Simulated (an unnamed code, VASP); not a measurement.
Given: the input of a run of VASP 6.6.1 on CsTiS2.

Contents of INCAR:

```
SYSTEM = CsTiS2
PREC     = Accurate       ! precision mode
ENCUT    = 520            ! plane-wave cutoff, eV
EDIFF    = 1E-7           ! SCF threshold, eV
ISMEAR   = -1             ! smearing method
SIGMA    = 0.05           ! smearing width, eV
LREAL    = .FALSE.        ! projectors in reciprocal space
LASPH    = .TRUE.         ! aspherical terms in the spheres
NELM     = 100            ! most SCF steps
ALGO     = Normal         ! electronic algorithm
ISIF     = 2              ! what is computed and relaxed
LWAVE    = .FALSE.        ! write WAVECAR
LCHARG   = .FALSE.        ! write CHGCAR
GGA      = PE             ! functional
NBANDS   = 24             ! bands
```

KPOINTS

```
Automatic mesh
0
G
  8 8 8
  0 0 0
```

File POSCAR:

```
CsTiS2
1.0
    1.8398693101      1.0622490414      7.8571297097
   -1.8398693101      1.0622490414      7.8571297097
    0.0000000000     -2.1244980830      7.8571297097
Cs Ti S
1 1 2
Direct
    0.8331600000      0.8331600000      0.8331600000
    0.0024786700      0.0024786700      0.0024786700
    0.3918236700      0.3918236700      0.3918236700
    0.6125373300      0.6125373300      0.6125373300
```

Potentials or basis: VASP PAW PBE potentials, release 64 (Cs_sv, Ti_sv, S).

Launch:

```bash
$ cat potpaw_PBE.64/Cs_sv/POTCAR potpaw_PBE.64/Ti_sv/POTCAR potpaw_PBE.64/S/POTCAR > POTCAR
$ mpirun -np 1 vasp_std > vasp.out
```

Question: Set up the same calculation for the unnamed code. Potentials there: unnamed-code PAW.

Answer: As run (the cutoff follows the program's own potentials):

Contents of input.yaml:

```yaml
crystal:
  lattice:
    - [1.8398693101, 1.0622490414, 7.8571297097]
    - [-1.8398693101, 1.0622490414, 7.8571297097]
    - [0.0, -2.124498083, 7.8571297097]
  atoms:
    - { symbol: Cs, position: [0.83316, 0.83316, 0.83316] }
    - { symbol: Ti, position: [0.00247867, 0.00247867, 0.00247867] }
    - { symbol: S, position: [0.39182367, 0.39182367, 0.39182367] }
    - { symbol: S, position: [0.61253733, 0.61253733, 0.61253733] }
hamiltonian:
  xc: pbe
  pseudopotentials: { kind: paw }
kpoints:
  mp_grid: { grid: [8, 8, 8] }
scf:
  occupations: { method: fermi_dirac, width: 0.05 }
output:
  forces: true
  stress: true
  eigenvalues: true
```

Potentials or basis: unnamed-code PAW.

Run with:

```sh
$ dft run input.yaml --threads 2 --pin off --max-ram 5120MiB --backend cpu --events-out ev --progress --plain --runs-dir out
```

Both were run:

|  | VASP | unnamed code | unnamed code less VASP |
| --- | --- | --- | --- |
| gap on the k mesh at the Fermi level (eV) | none | none | - |
| pressure (GPa) | 1.7 | 1.6 | -0.12 |
| largest component of the traceless stress (GPa) | 1.34 | 1.34 | -0.005 |
| rms of the force components (eV/Å) | 0.120 | 0.124 | +0.0044 |

Atom by atom the forces differ by 0.005 eV/Å (rms over components). A gap of «none» marks a metal or a gap that the smearing closes.

Spin-orbit coupling is left out, which matters for the levels of Cs.

How long it took:

- unnamed code: 6.2 s of wall time on 2 threads of an Arm Neoverse V2, started by `dft run input.yaml --threads 2 --pin off --max-ram 5120MiB --backend cpu --events-out ev --progress --plain --runs-dir out`.

Each time is that of a single run on a shared host, so it is rough. A time includes anything else that the run computed. The unnamed code was a development build.
